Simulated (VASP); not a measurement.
# Li2Ti3SnP6O24 (R3) in VASP: electric field gradients with r2SCAN

Aim: the electric field gradients of Li2Ti3SnP6O24 with r2SCAN.

All numbers are computed with VASP 6.6.1; they aren't measurements. Logs are shortened: lines on timing, memory, paths and dates and some standing lists are left out, and cuts for length are marked.

### 1 The cell of the first run

The structure is trigonal, space group R3 (No. 146). Conventional cell: a = 8.657 Å, b = 8.657 Å, c = 21.306 Å, α = 90.00°, β = 90.00°, γ = 120.00°. Li (site symmetry 3) has 6 O at 2.25 to 2.33 Å and 1 Ti at 2.97 Å and 1 Sn at 3.08 Å within 3.1 Å. Li (site symmetry 3) has 6 O at 2.32 to 2.35 Å and 2 Ti at 3.03 to 3.04 Å within 3.1 Å. Ti (site symmetry 3) has 6 O at 1.93 to 2.01 Å within 2.6 Å. Ti (site symmetry 3) has 6 O at 1.92 to 1.97 Å within 2.5 Å. Ti (site symmetry 3) has 6 O at 1.92 to 2.00 Å within 2.5 Å. Within 2.7 Å of Sn (site symmetry 3) lie 6 O at 2.02 to 2.07 Å. P (site symmetry 1) has 4 O at 1.53 to 1.55 Å within 2.0 Å. P (site symmetry 1) has 4 O at 1.54 to 1.55 Å within 2.0 Å.

### 2 Electric field gradients, r2SCAN

The input, POSCAR:

```
Li2Ti3SnP6O24
1.0
    4.3286049965      2.4991212599      7.1020725318
   -4.3286049965      2.4991212599      7.1020725318
    0.0000000000     -4.9982425199      7.1020725318
Li Ti Sn P O
2 3 1 6 24
Direct
    0.0024830000      0.0024830000      0.0024830000
    0.5000380000      0.5000380000      0.5000380000
    0.1418000000      0.1418000000      0.1418000000
    0.3575870000      0.3575870000      0.3575870000
    0.6421300000      0.6421300000      0.6421300000
    0.8579620000      0.8579620000      0.8579620000
    0.7493050000      0.0425530000      0.4550420000
    0.0425530000      0.4550420000      0.7493050000
    0.4550420000      0.7493050000      0.0425530000
    0.5381470000      0.2529810000      0.9597190000
    0.9597190000      0.5381470000      0.2529810000
    0.2529810000      0.9597190000      0.5381470000
    0.3074620000      0.1234250000      0.4959080000
    0.4959080000      0.3074620000      0.1234250000
    0.9163780000      0.0590680000      0.2659250000
    0.1234250000      0.4959080000      0.3074620000
    0.8003610000      0.0152430000      0.6142700000
    0.5827320000      0.2309390000      0.4348350000
    0.0590680000      0.2659250000      0.9163780000
    0.2309390000      0.4348350000      0.5827320000
    0.3752170000      0.1962160000      0.0003190000
    0.4348350000      0.5827320000      0.2309390000
    0.7301900000      0.0883270000      0.9463330000
    0.0003190000      0.3752170000      0.1962160000
    0.0152430000      0.6142700000      0.8003610000
    0.2659250000      0.9163780000      0.0590680000
    0.5559970000      0.4185290000      0.7699910000
    0.6142700000      0.8003610000      0.0152430000
    0.7699910000      0.5559970000      0.4185290000
    0.9463330000      0.7301900000      0.0883270000
    0.4185290000      0.7699910000      0.5559970000
    0.1962160000      0.0003190000      0.3752170000
    0.8742250000      0.5006950000      0.6976610000
    0.0883270000      0.9463330000      0.7301900000
    0.5006950000      0.6976610000      0.8742250000
    0.6976610000      0.8742250000      0.5006950000
```

The input, INCAR.step1:

```
PREC     = Accurate       # precision mode
ENCUT    = 520            # plane-wave cutoff, eV
ISMEAR   = -1             # smearing method
SIGMA    = 0.02           # smearing width, eV
LREAL    = Auto         
LASPH    = T              # aspherical terms in the spheres
NELM     = 100            # most SCF steps
NBANDS   = 139            # bands
GGA      = PE             # functional
ALGO     = Normal         # electronic algorithm
EDIFF    = 1E-4           # SCF threshold, eV
LWAVE    = T              # write WAVECAR
LCHARG   = F              # write CHGCAR
```

The input, INCAR.step2:

```
PREC     = Accurate       # precision mode
ENCUT    = 520            # plane-wave cutoff, eV
EDIFF    = 1E-8           # SCF threshold, eV
ISMEAR   = -1             # smearing method
SIGMA    = 0.02           # smearing width, eV
LREAL    = Auto         
LASPH    = T              # aspherical terms in the spheres
NELM     = 100            # most SCF steps
ALGO     = Normal         # electronic algorithm
ISIF     = 2              # what is computed and relaxed
LWAVE    = F              # write WAVECAR
LCHARG   = F              # write CHGCAR
METAGGA  = R2SCAN         # meta-GGA
LMIXTAU  = T            
LEFG     = T            
NBANDS   = 139            # bands
ISTART   = 1
```

The input, KPOINTS:

```
Automatic mesh
0
Gamma
  3 3 3
```

Potentials or basis: VASP PAW PBE potentials, release 64 (Li_sv, Ti_sv, Sn_d, P, O).

Started as:

```console
> cat potpaw_PBE.64/Li_sv/POTCAR potpaw_PBE.64/Ti_sv/POTCAR potpaw_PBE.64/Sn_d/POTCAR potpaw_PBE.64/P/POTCAR potpaw_PBE.64/O/POTCAR > POTCAR
> cp INCAR.step1 INCAR
> mpirun -np 1 vasp_std > vasp.out
> cp INCAR.step2 INCAR
> mpirun -np 1 vasp_std > vasp.out
```

OUTCAR:

```text
PREC = Accurate
   ENCUT = 520
   EDIFF = 1E-8
   ISMEAR = -1
   LREAL = Auto
   LASPH = T
   NELM = 100
   ISIF = 2
   METAGGA = R2SCAN
   ISTART = 1

 ion  position               nearest neighbor table
   1  0.002  0.002  0.002-  19 2.25  26 2.25  15 2.25   6 3.08
   2  0.500  0.500  0.500-
   3  0.142  0.142  0.142-  21 1.93  32 1.93  24 1.93  15 2.01  19 2.01  26 2.01
   4  0.358  0.358  0.358-  13 1.92  14 1.92  16 1.92  22 1.97  20 1.97  18 1.97
   5  0.642  0.642  0.642-  36 1.92  35 1.92  33 1.92  27 2.00  29 2.00  31 2.00
   6  0.858  0.858  0.858-  28 2.02  17 2.02  25 2.02  34 2.07  30 2.07  23 2.07   1 3.08  12 3.36
                            11 3.36  10 3.36
   7  0.749  0.043  0.455-  17 1.53  18 1.54  36 1.55  15 1.55
   8  0.043  0.455  0.749-  25 1.53  20 1.54  33 1.55  19 1.55
   9  0.455  0.749  0.043-  28 1.53  22 1.54  35 1.55  26 1.55
  10  0.538  0.253  0.960-  14 1.54  27 1.55  21 1.55  23 1.55   6 3.36
  11  0.960  0.538  0.253-  16 1.54  29 1.55  24 1.55  30 1.55   6 3.36
  12  0.253  0.960  0.538-  13 1.54  31 1.55  32 1.55  34 1.55   6 3.36
  13  0.307  0.123  0.496-  12 1.54   4 1.92
  14  0.496  0.307  0.123-  10 1.54   4 1.92
  15  0.916  0.059  0.266-   7 1.55   3 2.01   1 2.25
  16  0.123  0.496  0.307-  11 1.54   4 1.92
  17  0.800  0.015  0.614-   7 1.53   6 2.02
  18  0.583  0.231  0.435-   7 1.54   4 1.97
  19  0.059  0.266  0.916-   8 1.55   3 2.01   1 2.25
  20  0.231  0.435  0.583-   8 1.54   4 1.97
  21  0.375  0.196  0.000-  10 1.55   3 1.93
  22  0.435  0.583  0.231-   9 1.54   4 1.97
  23  0.730  0.088  0.946-  10 1.55   6 2.07
  24  0.000  0.375  0.196-  11 1.55   3 1.93
  25  0.015  0.614  0.800-   8 1.53   6 2.02
  26  0.266  0.916  0.059-   9 1.55   3 2.01   1 2.25
  27  0.556  0.419  0.770-  10 1.55   5 2.00
  28  0.614  0.800  0.015-   9 1.53   6 2.02
  29  0.770  0.556  0.419-  11 1.55   5 2.00
  30  0.946  0.730  0.088-  11 1.55   6 2.07
  31  0.419  0.770  0.556-  12 1.55   5 2.00
  32  0.196  0.000  0.375-  12 1.55   3 1.93
  33  0.874  0.501  0.698-   8 1.55   5 1.92
  34  0.088  0.946  0.730-  12 1.55   6 2.07
  35  0.501  0.698  0.874-   9 1.55   5 1.92
  36  0.698  0.874  0.501-   7 1.55   5 1.92

  LATTYP: Found a trigonal (rhomboedric) cell.
 ALAT       =     8.6845761287
 COS(alpha) =     0.5031461546

  Lattice vectors:

 A1 = (   4.3286049965,   2.4991212599,   7.1020725318)
 A2 = (  -4.3286049965,   2.4991212599,   7.1020725318)
 A3 = (   0.0000000000,  -4.9982425199,   7.1020725318)

Analysis of symmetry for initial positions (statically):
=====================================================================
 Subroutine PRICEL returns:
 Original cell was already a primitive cell.

 Routine SETGRP: Setting up the symmetry group for a
 trigonal (rhombohedral) supercell.

 Subroutine GETGRP returns: Found  3 space group operations
 (whereof  3 operations were pure point group operations)
 out of a pool of 12 trial point group operations.

The static configuration has the point symmetry C_3 .

Analysis of symmetry for dynamics (positions and initial velocities):
=====================================================================
 Subroutine PRICEL returns:
 Original cell was already a primitive cell.

 Routine SETGRP: Setting up the symmetry group for a
 trigonal (rhombohedral) supercell.

 Subroutine GETGRP returns: Found  3 space group operations
 (whereof  3 operations were pure point group operations)
 out of a pool of 12 trial point group operations.

The dynamic configuration has the point symmetry C_3 .

 Subroutine INISYM returns: Found  3 space group operations
 (whereof  3 operations are pure point group operations),
 and found     1 'primitive' translations

----------------------------------------------------------------------------------------
[... 151 lines left out ...]
   TEBEG  =    0.0;   TEEND  =   0.0 temperature during run
   PSTRESS=    0.0 pullay stress
   NELECT =     230.0000    total number of electrons
   NUPDOWN=      -1.0000    fix difference up-down
   EMIN   =  10.00;   EMAX   =-10.00  energy-range for DOS
   EFERMI =   0.00;   METHOD = LEGACY
   ISMEAR =    -1;   SIGMA  =   0.02  broadening in eV -4-tet -1-fermi 0-gaus
   EFERMI_NEDOS =   21; number of points for ismear=-14 and -15
   IALGO  =     38    algorithm
   IMIX   =      4    mixing-type and parameters
     AMIX     =   0.40;   BMIX     =  1.00
     AMIX_MAG =   1.60;   BMIX_MAG =  1.00
  volume/ion in A,a.u.               =      12.80        86.41
  Fermi-wavevector in a.u.,A,eV,Ry     =   1.298455  2.453724 22.939223  1.685985
  Thomas-Fermi vector in A             =   2.429782
   LORBIT       =      0    0 simple, 1 ext, 2 COOP (PROOUT), +10 PAW based schemes
   METAGGA = R2SCAN    functional components
   LHFCALC =     F    Hartree Fock is set to
   AEXX    =    0.0000 exact exchange contribution
   IVDW    =     0    specifies the selected vdW correction
   LEPSILON=     F    determine dielectric tensor
   LRPA    =     F    only Hartree local field effects (RPA)
 non-spin polarized calculation
  energy-cutoff  :      520.00
  volume of cell :      460.97
 maximum number of plane-waves:     12430
 NGX is ok and might be reduce to    70
   NGX = 33   NGY = 33   NGZ = 33

 number of electron     230.0000002 magnetization

 Free energy of the ion-electron system (eV)
  ---------------------------------------------------
  ext. energy  EPLUGINS =         0.00000000
  ---------------------------------------------------
  free energy    TOTEN  =      -361.58068426 eV

  energy without entropy =     -361.58068426  energy(sigma->0) =     -361.58068426

 E-fermi :   1.5728     XC(G=0):  -9.8787

 val. band max:        1.1409729526   @ k =   0.0000   0.0000   0.0000
 cond. band min:       4.0888531303   @ k =   0.0000   0.0000   0.0000
 fundamental gap:      2.9478801777
 Fermi energy:         1.5727616070

 k-point     1 :       0.0000    0.0000    0.0000
  band No.  band energies     occupation
      1     -58.3192      2.00000
      2     -58.3086      2.00000
      3     -58.1120      2.00000
      4     -43.9964      2.00000
      5     -43.7864      2.00000
      6     -33.4971      2.00000
[... 769 lines left out ...]
    126       6.1803      0.00000
    127       6.1941      0.00000
 [bands above 127 left out]

------------------------ aborting loop because EDIFF is reached ----------------------------------------

  FORCE on cell =-STRESS in cart. coord.  units (eV):
  Direction    XX          YY          ZZ          XY          YZ          ZX
  --------------------------------------------------------------------------------------
  -------------------------------------------------------------------------------------
  Total      -15.9371354    -15.9371354    -16.5558027     -0.0000105      0.0000000     -0.0000000
  in kB      -55.3922754    -55.3922754    -57.5425607     -0.0000366      0.0000000     -0.0000000
  external PRESSURE =     -56.1090371 kB  Pullay stress =       0.0000000 kB

 VOLUME and BASIS-vectors are now :
 -----------------------------------------------------------------------------
  energy-cutoff  :      520.00
  volume of cell :      460.97
      direct lattice vectors                 reciprocal lattice vectors
     4.328604997  2.499121260  7.102072532     0.115510655  0.066690108  0.046934656
    -4.328604997  2.499121260  7.102072532    -0.115510655  0.066690108  0.046934656
     0.000000000 -4.998242520  7.102072532     0.000000000 -0.133380216  0.046934656

 POSITION                                       TOTAL-FORCE (eV/Angst)
 -----------------------------------------------------------------------------------
      0.00000     -0.00000      0.05290         0.000000     -0.000000      0.066688
      0.00000     -0.00000     10.65392         0.000000     -0.000000      0.018717
      0.00000     -0.00000      3.02122         0.000000      0.000000     -0.079561
      0.00000     -0.00000      7.61883         0.000000     -0.000000      0.022942
      0.00000     -0.00000     13.68136         0.000000      0.000000     -0.037298
      0.00000     -0.00000     18.27993         0.000000     -0.000000      0.186068
[... 28 lines left out ...]
     -0.85259     -1.37475     14.71962        -0.061487     -0.184687      0.460002
     -0.76428      1.42574     14.71962        -0.129200      0.145593      0.460002
 -----------------------------------------------------------------------------------
    total drift:                                0.000000     -0.000001     -0.019572

  FREE ENERGIE OF THE ION-ELECTRON SYSTEM (eV)
  ---------------------------------------------------
  free  energy   TOTEN  =      -361.5806842647 eV

  energy  without entropy=     -361.5806842647  energy(sigma->0) =     -361.58068426

 Electric field gradients (V/A^2)
---------------------------------------------------------------------
 ion       V_xx      V_yy      V_zz      V_xy      V_xz      V_yz
---------------------------------------------------------------------
   1      -0.167    -0.167     0.333    -0.000    -0.000     0.000
   2       0.001     0.001    -0.002     0.000     0.000     0.000
   3       1.395     1.395    -2.789     0.000     0.000     0.000
   4      -0.884    -0.884     1.768    -0.000    -0.000     0.000
   5       0.539     0.539    -1.077    -0.000    -0.000     0.000
   6      -0.718    -0.718     1.436     0.000     0.000     0.000
[... 28 lines left out ...]
  35     -35.983     2.427    33.556    28.015   -31.161   -65.816
  36     -31.437    -2.119    33.556   -30.640   -41.418    59.894
---------------------------------------------------------------------

 Electric field gradients after diagonalization (V/A^2)
 (convention: |V_zz| > |V_xx| > |V_yy|)
----------------------------------------------------------------------
 ion       V_xx      V_yy      V_zz     asymmetry (V_yy - V_xx)/ V_zz
----------------------------------------------------------------------
   1      -0.167    -0.167     0.333       0.000
   2       0.001     0.001    -0.002       0.000
   3       1.395     1.395    -2.789       0.000
   4      -0.884    -0.884     1.768       0.000
   5       0.539     0.539    -1.077       0.000
   6      -0.718    -0.718     1.436       0.000
[... 28 lines left out ...]
  35     -51.852   -46.769    98.620       0.052
  36     -51.852   -46.769    98.620       0.052
----------------------------------------------------------------------

           NMR quadrupolar parameters

 Cq : quadrupolar parameter    Cq=e*Q*V_zz/h
 eta: asymmetry parameters     (V_yy - V_xx)/ V_zz
 Q  : nuclear electric quadrupole moment in mb (millibarn)
----------------------------------------------------------------------
 ion       Cq(MHz)       eta       Q (mb)
----------------------------------------------------------------------
   1       0.001       0.000       1.000
   2      -0.000       0.000       1.000
   3      -0.007       0.000       1.000
   4       0.004       0.000       1.000
   5      -0.003       0.000       1.000
   6       0.003       0.000       1.000
[... 28 lines left out ...]
  35       0.238       0.052       1.000
  36       0.238       0.052       1.000
----------------------------------------------------------------------
```

It took 46 min on 1 thread of Intel Xeon 6975P-C (Granite Rapids), shared host; peak memory 0.97 GiB.

Results:

| Quantity | Value |
| --- | --- |
| Free energy | -361.5807 eV |
| Largest force | 0.577 eV/Å |
| Band gap on the k mesh | 2.95 eV |
| Largest electric field gradient by atom | Li +0.3, -0.0; Ti -2.8, +1.8, -1.1; Sn +1.4; P +10.3, +9.0 (each value once); O +96.4, +96.5, +122.2, +95.7, +99.4, +108.5, +98.6 (each value once) V/Å² |

Forces on the atoms (eV/Å):
```
Li   0.000  0.000  0.067
Li   0.000  0.000  0.019
Ti   0.000  0.000 -0.080
Ti   0.000  0.000  0.023
Ti   0.000  0.000 -0.037
Sn   0.000  0.000  0.186
P   -0.033  0.135 -0.025
P    0.133 -0.039 -0.025
P   -0.100 -0.096 -0.025
P    0.071  0.012  0.000
P   -0.046  0.055  0.000
P   -0.025 -0.068  0.000
O    0.183 -0.087 -0.390
O   -0.017  0.202 -0.390
O   -0.180 -0.487  0.135
O   -0.167 -0.116 -0.390
O    0.049  0.042 -0.318
O    0.476 -0.013 -0.149
O   -0.331  0.399  0.135
O   -0.249 -0.406 -0.149
O    0.183  0.163  0.385
O   -0.227  0.419 -0.149
O   -0.511 -0.057 -0.262
O   -0.232  0.077  0.385
O    0.012 -0.063 -0.318
O    0.512  0.087  0.135
O    0.188 -0.427  0.105
O   -0.061  0.022 -0.318
O    0.276  0.376  0.105
O    0.305 -0.414 -0.262
O   -0.463  0.051  0.105
O    0.049 -0.240  0.385
O    0.191  0.039  0.460
O    0.206  0.471 -0.262
O   -0.061 -0.185  0.460
O   -0.129  0.146  0.460
```

Electric field gradients, principal values (V/Å²):
```csv
atom,least,middle,greatest (by size)
1 Li,-0.167,-0.167,0.333
2 Li,0.001,0.001,-0.002
3 Ti,1.395,1.395,-2.789
4 Ti,-0.884,-0.884,1.768
5 Ti,0.539,0.539,-1.077
6 Sn,-0.718,-0.718,1.436
7 P,-5.056,-5.243,10.299
8 P,-5.056,-5.243,10.299
9 P,-5.056,-5.243,10.299
10 P,-0.556,-8.459,9.015
11 P,-0.556,-8.459,9.015
12 P,-0.556,-8.459,9.015
13 O,-45.121,-51.259,96.379
14 O,-45.121,-51.259,96.379
15 O,-30.951,-65.527,96.478
16 O,-45.121,-51.259,96.379
17 O,-48.618,-73.606,122.223
18 O,-31.762,-63.893,95.655
19 O,-30.951,-65.527,96.478
20 O,-31.762,-63.893,95.655
21 O,-46.880,-52.482,99.363
22 O,-31.762,-63.893,95.655
23 O,-21.038,-87.491,108.529
24 O,-46.880,-52.482,99.363
25 O,-48.618,-73.606,122.223
26 O,-30.951,-65.527,96.478
27 O,-30.285,-66.243,96.528
28 O,-48.618,-73.606,122.223
29 O,-30.285,-66.243,96.528
30 O,-21.038,-87.491,108.529
31 O,-30.285,-66.243,96.528
32 O,-46.880,-52.482,99.363
33 O,-46.769,-51.852,98.620
34 O,-21.038,-87.491,108.529
35 O,-46.769,-51.852,98.620
36 O,-46.769,-51.852,98.620
```

Caveat: the cutoff is under 1.25 times the usual one of these potentials, so pressure, stress and relaxed cells hold a basis-set (Pulay) error; without QUAD_EFG the Cq values of the log hold for a quadrupole moment of 1 mb, not for the nuclei; the PAW data sets were made with another functional, which shifts forces and pressure a little; spin-orbit coupling is left out, which moves the levels of the heavy elements. A k mesh can miss the band edges.
